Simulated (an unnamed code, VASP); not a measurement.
# CsCl: VASP beside the unnamed code

Aim: how closely do two programs agree when they are given the same cell, functional and k mesh? The cell comes out of the VASP series on this material, whose earlier steps may have relaxed, scaled or displaced it; both programs get it as it stands.

Program: the unnamed code. Level of theory: plane waves, with VASP 6.6.1 beside it; relaxation of cell and atoms at LDA and relaxation of cell and atoms at r2SCAN with rVV10. Results are calculated unless marked as measured.

### Step 1. The structure

It takes space group Pm-3m (No. 221, cubic). Conventional cell: a = 3.974 Å, b = 3.974 Å, c = 3.974 Å, α = 90.00°, β = 90.00°, γ = 90.00°. Nearest to Cs lie 8 Cl at 3.44 Å. Nearest to Cl lie 8 Cs at 3.44 Å. Farther neighbours and most contacts between anions are not listed.

Structure file:

```cif
data_structure
_symmetry_space_group_name_H-M 'P 1'
_symmetry_Int_Tables_number 1
_cell_length_a 3.9739
_cell_length_b 3.9739
_cell_length_c 3.9739
_cell_angle_alpha 90.000
_cell_angle_beta 90.000
_cell_angle_gamma 90.000
_cell_volume 62.76
loop_
_atom_site_label
_atom_site_type_symbol
_atom_site_fract_x
_atom_site_fract_y
_atom_site_fract_z
_atom_site_occupancy
Cs1 Cs 0.00000 0.00000 0.00000 1
Cl2 Cl 0.50000 0.50000 0.50000 1
```

### Step 2. VASP: relaxation of cell and atoms, LDA

The relaxed volume is the usual yardstick between codes: its relative difference is about their pressure difference at one cell divided by the bulk modulus.

Lines of VASP's logs that name or quote its potential files are left out.

Contents of INCAR:

```
SYSTEM = CsCl
PREC = Accurate
ENCUT = 450
EDIFF = 1E-06
NELM = 100
ISMEAR = 0
SIGMA = 0.03
LREAL = .FALSE.
ALGO = Normal
GGA = CA
NBANDS = 14
LORBIT = 11
LWAVE = .FALSE.
LCHARG = .FALSE.
KPAR = 4
IBRION = 2
NSW = 50
ISIF = 3
EDIFFG = -0.006
```

Contents of POSCAR:

```
CsCl
1.0
    3.9739115954      0.0000000000      0.0000000000
    0.0000000000      3.9739115954      0.0000000000
    0.0000000000      0.0000000000      3.9739115954
Cs Cl
1 1
Direct
    0.0000000000      0.0000000000      0.0000000000
    0.5000000000      0.5000000000      0.5000000000
```

Contents of KPOINTS:

```
Automatic mesh
0
Gamma
6 6 6
0 0 0
```

Potentials, in the order of the species: Cs_sv and Cl (LDA family, release 64).

Run with:

```bash
mpirun -np 4 vasp_std
```

Numbers of over 12 decimals in the logs are rounded to 6 here.

What it wrote:

```text
[banner, memory and clock lines left out]
running    4 mpi-ranks, on    1 nodes
 distrk:  each k-point on    1 cores,    4 groups
 distr:  one band on    1 cores,    1 groups

 POSCAR found type information on POSCAR CsCl
 POSCAR found :  2 types and       2 ions
 LDA part: xc-table for (Slater(with rela. corr.)+CA(PZ))
 , standard interpolation
 POSCAR, INCAR and KPOINTS ok, starting setup
 FFT: planning ... GRIDC
 FFT: planning ... GRID_SOFT
 FFT: planning ... GRID
 WAVECAR not read
 entering main loop
       N       E                     dE             d eps       ncg     rms          rms(c)
DAV:   1     0.848534014071E+02    0.84853E+02   -0.66302E+03   560   0.916E+02
DAV:   2    -0.187301385478E+01   -0.86726E+02   -0.80136E+02   816   0.159E+02
DAV:   3    -0.762558829124E+01   -0.57526E+01   -0.57221E+01   782   0.459E+01
DAV:   4    -0.767306644191E+01   -0.47478E-01   -0.47472E-01   626   0.514E+00
DAV:   5    -0.767362108552E+01   -0.55464E-03   -0.55464E-03   728   0.561E-01    0.232E+00
DAV:   6    -0.735800720045E+01    0.31561E+00   -0.36483E-01   662   0.391E+00    0.165E+00
DAV:   7    -0.731564706453E+01    0.42360E-01   -0.10808E-01   686   0.194E+00    0.944E-01
DAV:   8    -0.730985539155E+01    0.57917E-02   -0.12079E-02   680   0.676E-01    0.117E-01
DAV:   9    -0.730936230931E+01    0.49308E-03   -0.86303E-04   706   0.200E-01    0.873E-02
DAV:  10    -0.730937005109E+01   -0.77418E-05   -0.11429E-04   614   0.750E-02    0.146E-02
DAV:  11    -0.730937186883E+01   -0.18177E-05   -0.94029E-06   650   0.208E-02    0.665E-03
DAV:  12    -0.730937112668E+01    0.74215E-06   -0.30206E-06   644   0.113E-02
   1 F= -.73093711E+01 E0= -.73093711E+01  d E =-.730937E+01
 curvature:   0.00 expect dE= 0.000E+00 dE for cont linesearch  0.000E+00
 trial: gam= 0.00000 g(F)=  0.000E+00 g(S)=  0.418E-06 ort = 0.000E+00 (trialstep = 0.100E+01)
 search vector abs. value=  0.419E-06
 reached required accuracy - stopping structural energy minimisation
```

Parts of OUTCAR (step 2):

```text
ion  position               nearest neighbor table
   1  0.000  0.000  0.000-
   2  0.500  0.500  0.500-

  LATTYP: Found a simple cubic cell.
 ALAT       =     3.9739115954

 Subroutine GETGRP returns: Found 48 space group operations
 (whereof 48 operations were pure point group operations)

The static configuration has the point symmetry O_h .

 Found     20 irreducible k-points:

   k-points           NKPTS =     20   k-points in BZ     NKDIM =     20   number of bands    NBANDS=     14

   dimension x,y,z NGX =    28 NGY =   28 NGZ =   28
   dimension x,y,z NGXF=    56 NGYF=   56 NGZF=   56

   ENCUT  =  450.0 eV  33.07 Ry    5.75 a.u.   6.87  6.87  6.87*2*pi/ulx,y,z

   NELECT =      16.0000    total number of electrons

 k-points in reciprocal lattice and weights: Automatic mesh
   0.00000000  0.00000000  0.00000000       0.005
   0.16666667  0.00000000  0.00000000       0.028
   0.33333333  0.00000000  0.00000000       0.028
   0.50000000  0.00000000  0.00000000       0.014
   0.16666667  0.16666667  0.00000000       0.056
   0.33333333  0.16666667  0.00000000       0.111
   0.50000000  0.16666667  0.00000000       0.056
   0.33333333  0.33333333  0.00000000       0.056
   0.50000000  0.33333333  0.00000000       0.056
[...]
0.50000000  0.50000000  0.33333333       0.028
   0.50000000  0.50000000  0.50000000       0.005

 average (electrostatic) potential at core
       1 -47.3374       2 -96.4493

 E-fermi :   0.3778

 k-point     1 :       0.0000    0.0000    0.0000
  band No.  band energies     occupation
    ...
      4      -5.4592      2.00000
      5      -5.4592      2.00000
      6       0.1891      2.00000
      7       0.1891      2.00000
      8       0.1891      2.00000
      9       5.1601      0.00000
     10       5.1601      0.00000
     11       5.5855      0.00000
     12      10.4888      0.00000
     13      10.4888      0.00000
    ...

 k-point     2 :       0.1667    0.0000    0.0000
  band No.  band energies     occupation
    ...
      4      -5.4051      2.00000
      5      -5.4051      2.00000
      6      -0.2669      2.00000
      7       0.0978      2.00000
      8       0.0978      2.00000
      9       5.3706      0.00000
     10       5.9154      0.00000
     11       6.3484      0.00000
     12      10.2496      0.00000
     13      10.2496      0.00000
    ...

 k-point     3 :       0.3333    0.0000    0.0000
  band No.  band energies     occupation
    ...
      4      -5.2910      2.00000
      5      -5.2910      2.00000
      6      -1.0020      2.00000
      7      -0.0944      2.00000
      8      -0.0944      2.00000
      9       5.9309      0.00000
     10       7.3535      0.00000
     11       8.1997      0.00000
     12      10.0151      0.00000
     13      10.0186      0.00000
    ...

  Total       -0.0024048     -0.0024048     -0.0024048      0.0000000      0.0000000     -0.0000000
  in kB       -0.0613941     -0.0613941     -0.0613941      0.0000000      0.0000000     -0.0000000
  external PRESSURE =      -0.0613941 kB  Pullay stress =       0.0000000 kB

  energy-cutoff  :      450.00
  volume of cell :       62.76
      direct lattice vectors                 reciprocal lattice vectors
     3.973911595  0.000000000  0.000000000     0.251641230  0.000000000  0.000000000
     0.000000000  3.973911595  0.000000000     0.000000000  0.251641230  0.000000000
     0.000000000  0.000000000  3.973911595     0.000000000  0.000000000  0.251641230

 POSITION                                       TOTAL-FORCE (eV/Angst)
 -----------------------------------------------------------------------------------
      0.00000      0.00000      0.00000         0.000000      0.000000      0.000000
      1.98696      1.98696      1.98696         0.000000      0.000000      0.000000
 -----------------------------------------------------------------------------------
    total drift:                                0.000000      0.000000      0.000000

  FREE ENERGIE OF THE ION-ELECTRON SYSTEM (eV)
  ---------------------------------------------------
  free  energy   TOTEN  =        -7.3093711267 eV

  energy  without entropy=       -7.3093711267  energy(sigma->0) =       -7.30937113

 reached required accuracy - stopping structural energy minimisation

 total charge
# of ion       s       p       d       tot
------------------------------------------
    1        1.835   4.682   0.046   6.562
    2        1.588   3.530   0.000   5.118
--------------------------------------------------
tot          3.422   8.212   0.046  11.680

[... 3 further parts left out ...]
```

### Step 3. The unnamed code: relaxation of cell and atoms, LDA

The unnamed code runs on its default PAW (the set named soft_2) files.

The same cell, functional (in two slightly different forms), mesh and smearing now go to the unnamed code, which takes its cutoff from its data sets.

Contents of input.yaml:

```yaml
crystal:
  lattice:
    - [3.9739115954, 0.0, 0.0]
    - [0.0, 3.9739115954, 0.0]
    - [0.0, 0.0, 3.9739115954]
  atoms:
    - { symbol: Cs, position: [0.0, 0.0, 0.0] }
    - { symbol: Cl, position: [0.5, 0.5, 0.5] }
hamiltonian:
  xc: lda
  pseudopotentials: { kind: paw }
kpoints:
  mp_grid: { grid: [6, 6, 6] }
scf:
  occupations: { method: gaussian, width: 0.03 }
relax:
  f_tol: 0.01
  max_steps: 60
  cell: { stress_tol: 0.05 }
output:
  forces: true
  stress: true
  write_density: true
  write_potential: true
  elf: true
  volumetric_format: npy
```

Run with:

```bash
dft run input.yaml --threads 4 --pin off --max-ram 9216MiB --backend cpu --events-out ev --progress --plain --runs-dir out
```

What it wrote:

```text
Engine: dft, aarch64-unknown-linux-gnu
Pseudopotentials: kind: paw
Pseudopotential: Cs, paw, valence charge 9, recommended cutoff 420 eV (normal), Cs.paw
Pseudopotential: Cl, paw, valence charge 7, recommended cutoff 420 eV (normal), Cl.paw
Functional definition: SPW92
  exchange = slater_x
  correlation = pw_c
Crystal: 2 atoms, lattice volume = 62.756 Å³
Basis set: ecut = 420 eV, 1237 PW (Γ)
Bands: 12, of which v1, the nominal top of the filled ones, is band 8 counted from 1 (7 counted from 0)
Symmetry: 48 space group operations
Space group: Pm-3m (ITA 221), of the structure as read, at distance tolerance 4.0e-5 Å
k-points: 20 of 216
Non-local potential: Cs, projectors of the file, l = 0: 3, l = 1: 2, l = 2: 2, l = 3: 2
Non-local potential: Cl, projectors of the file, l = 0: 2, l = 1: 2, l = 2: 2
PAW form: soft (Blöchl's): semilocal exchange-correlation on the pseudo side does not see the compensation charge
PAW frozen core: Cs, regenerated for the run's functional, and the local potential with it (the file was generated under x = pbe(κ = 0.804, μ = 0.219515), c = pbe(β = 0.066725))
PAW frozen core: Cl, regenerated for the run's functional, and the local potential with it (the file was generated under x = pbe(κ = 0.804, μ = 0.219515), c = pbe(β = 0.066725))
PAW one-centre angular grid: Cs, 194 points (default); XC on 64 Gauss nodes
PAW one-centre angular grid: Cl, 110 points (default); XC on 64 Gauss nodes
Initial density: superposition of atomic densities (neutral atoms: chi_scale 0, normalization atom), corrected by the library's trained network
Initial wavefunctions: pseudopotential atomic-orbital guess
Functional: x = slater, c = lda
SCF iter   1: F=—  HF=-6552.986926 eV  |F-HF|=—  |Δ(HF+E_count)|=         —  Δρ=5.56e-3  dr2=2.19e-2  ethr=1.77e-3  ⟨swp⟩=6.7  Hψ=1602  notcnv=0
preconditioner: auto → none  [insulator: Δε(μ)=4.848 eV  Ē_g=12.132 eV  σ=0.030 eV  W_gap=1.00  n_scr=6 (ndim 8)  ℏωp=17.5 eV  f_vac=0.000  D(μ)=0.00/eV (n_scr^D=0)  ε∞_Penn≈3.1]
SCF iter   2: F=—  HF=-6552.980199 eV  |F-HF|=—  |Δ(HF+E_count)|=   6.73e-3  Δρ=2.55e-3  dr2=2.25e-3  ethr=1.37e-4  ⟨swp⟩=2.6  Hψ=620  notcnv=0
SCF iter   3: F=—  HF=-6552.979692 eV  |F-HF|=—  |Δ(HF+E_count)|=   5.07e-4  Δρ=1.07e-3  dr2=4.41e-4  ethr=1.40e-5  ⟨swp⟩=2.1  Hψ=347  notcnv=0
SCF iter   4: F=—  HF=-6552.979605 eV  |F-HF|=—  |Δ(HF+E_count)|=   8.64e-5  Δρ=7.20e-5  dr2=3.05e-6  ethr=2.76e-6  ⟨swp⟩=1.6  Hψ=305  notcnv=0
SCF iter   5: F=—  HF=-6552.979605 eV  |F-HF|=—  |Δ(HF+E_count)|=   4.29e-7  Δρ=2.71e-5  dr2=2.67e-7  ethr=1.90e-8  ⟨swp⟩=2.4  Hψ=402  notcnv=0
SCF iter   6: F=-6552.979605 eV  HF=-6552.979605 eV  |F-HF|=1.68e-8  |Δ(HF+E_count)|=   7.34e-8  Δρ=5.05e-6  dr2=2.28e-8  ethr=6.25e-10  ⟨swp⟩=8.1  Hψ=1430  notcnv=0
SCF 1 converged in 6 iterations: F = -6552.979605 eV  dr2 = 2.28e-8
  greatest PAW one-centre occupation: 0.928 electrons in one spin orbital (limit 2), on the Cs atom at site 0 (counted from 0), in its partial waves of l = 0
relax step   1: F+E_penalty+E_count = -6552.97960484 eV  Δ(F+E_penalty+E_count) = +0.000e0 eV  max|allowed force component| = 1.381e-30 eV/Å  Δτ_max = 0.0000 Å  P = -0.081 GPa  Ω = 62.756 Å³  (6 SCF iters, dr2 threshold 1.00e-7 eV, accepted)
[...]
relax step   2: F+E_penalty+E_count = -6552.97964998 eV  Δ(F+E_penalty+E_count) = -4.514e-5 eV  max|allowed force component| = 7.231e-31 eV/Å  Δτ_max = 0.0000 Å  P = -0.032 GPa  Ω = 62.631 Å³  energy of the carried Pulay correction = +9.871e-7 eV  (4 SCF iters, dr2 threshold 1.64e-8 eV, accepted)
[...]
relax step   3: F+E_penalty+E_count = -6552.97964875 eV  Δ(F+E_penalty+E_count) = +1.229e-6 eV  max|allowed force component| = 5.259e-31 eV/Å  Δτ_max = 0.0000 Å  P = -0.032 GPa  Ω = 62.631 Å³  stress off target by 3.21e-2 GPa  SCF on the basis re-selected at this cell (its energy is not comparable with the rows above)  (5 SCF iters)
basis re-selected at this cell: Δ(F+E_penalty+E_count) = +1.229e-6 eV, ΔP = -0.000 GPa vs the last step (what re-selecting the basis moved, of the pressure what is left beyond the Pulay correction that the steps carried, after the strain that the cell walked since its last selection, with what the two solves' SCF thresholds leave and, on support functions, any second-order correction that the steps lacked; it is no m [...]
SCF converged after 5 iterations
Free energy (F): -6552.979649 eV
Harris-Foulkes:  -6552.979649 eV  (|F-HF|=8.19e-12)
Internal energy: -6552.979649 eV  (E = F + TS)
E sigma→0 (E₀):  -6552.979649 eV
Fermi energy:    6.288791 eV
--- Per-component energies (eV) ---
  E_band       = -41.729234
  E_kinetic    = 305.395036
  E_local      = -384.188482  (includes V_loc(G=0)·N_el)
  E_nonlocal   = 62.834250
  E_hartree    = 122.836338
  E_xc         = -280.242036
  E_vxc        = -250.055269  (∫ρ·V_xc dr)
  E_paw        = -5528.171962  (= ΣΔE_a)
  E_vpaw       = -21.387505  (= ΣTr[D̂ρ^β])
  E_aug_tail   = 0.000098  (compensation charges beyond the density's cutoff)
  E_ewald      = -851.903938
  E_core_change = 0.461048  (= ΣΔE_core)
  E_smearing   = -0.000000  (= −TS)
  E_closure    = 0.000000  (closes the sum)
  Σ components = -6552.979649   (vs F -6552.979649, Δ=0.00e0)
--- Forces (eV/Å), atoms counted from 1 ---
  atom   1  Cs     0.00000000     0.00000000     0.00000000
  atom   2  Cl    -0.00000000     0.00000000     0.00000000
  max |Σ_I F_I| component: 2.10e-30 eV/Å
--- Stress (GPa, compression-positive) ---
       -0.032145       0.000000      -0.000000
        0.000000      -0.032145       0.000000
       -0.000000       0.000000      -0.032145
  P = ⅓ Tr σ = -0.0321 GPa (-0.321 kbar)
--- Band table (eV; the first three rows and the last of 20) ---
  k-point 0: bands = [... 4 lower, -1.8392, 3.7916, 3.7916, 3.7916, 8.7859, 8.7859, 9.1947, 14.1154]
  k-point 1: bands = [... 4 lower, -1.7846, 3.3362, 3.7018, 3.7018, 8.9934, 9.5292, 9.9600, 13.8405]
  k-point 2: bands = [... 4 lower, -1.6696, 2.6024, 3.5124, 3.5124, 9.5530, 10.9649, 11.8056, 13.2818]
  k-point 19: bands = [... 4 lower, -2.5478, 2.3114, 2.3114, 2.3114, 12.6457, 12.6457, 12.6457, 14.5827]
--- Relaxed structure (2 steps of the walk, 2 accepted, 1 SCFs on fresh bases) ---
  F+E_penalty+E_count = -6552.97964875 eV   max|allowed force component| = 5.259e-31 eV/Å   (the final SCF, on the basis selected at the relaxed cell)
  cell:  # Å, volume = 62.6310 Å³
    - [3.971273, 0, 0.0]
    - [0, 3.971273, 0]
    - [0.0, 0, 3.971273]
  atoms:
    - { symbol: Cs, position: [0, 0, 0] }
    - { symbol: Cl, position: [0.5, 0.5, 0.5] }
```

Run time: 2 s. Hardware: 4 threads of Arm Neoverse N1, shared host; peak memory 0.33 GiB.

### Step 4. Side by side

Known differences besides the PAW data sets themselves: the two LDA forms differ slightly; both relaxations stop at a tolerance, which leaves soft axes loose, and VASP keeps its plane-wave basis; the cutoff is 420 eV in the unnamed code and 450 eV in VASP; the unnamed code makes its cores anew for this functional, VASP keeps those of its LDA data sets; the unnamed code adds a Pulay correction to the stress that steers its cell, VASP none. Total energies have different zeros and are not compared.

The two programs side by side:

```
                                         quantity  unnamed  VASP  difference
                                      volume (Å³)   62.63  62.76     -0.20 %
edge a after relaxation, in the typed setting (Å)   3.971  3.974     -0.07 %
```

The walks stopped with -0.03 GPa left in the unnamed code and -0.01 GPa in VASP; each walk ends within a tolerance, so the volume difference is uncertain by about these residues over the bulk modulus, most in soft cells.

[end of part 1 of 2]

[Lines on the potential files, build, host, timing and source positions are cut from VASP's logs without a mark.]

[Logs are printed without paths, hosts, clocks, repeated set-up lines and the standing remarks that a program may print on its own settings, such as how far it seeks lower states.]

[Hosts, paths, dates, database ids (printed as entryN), source tags and the programs' standing remarks are cut or masked in the printed files.]
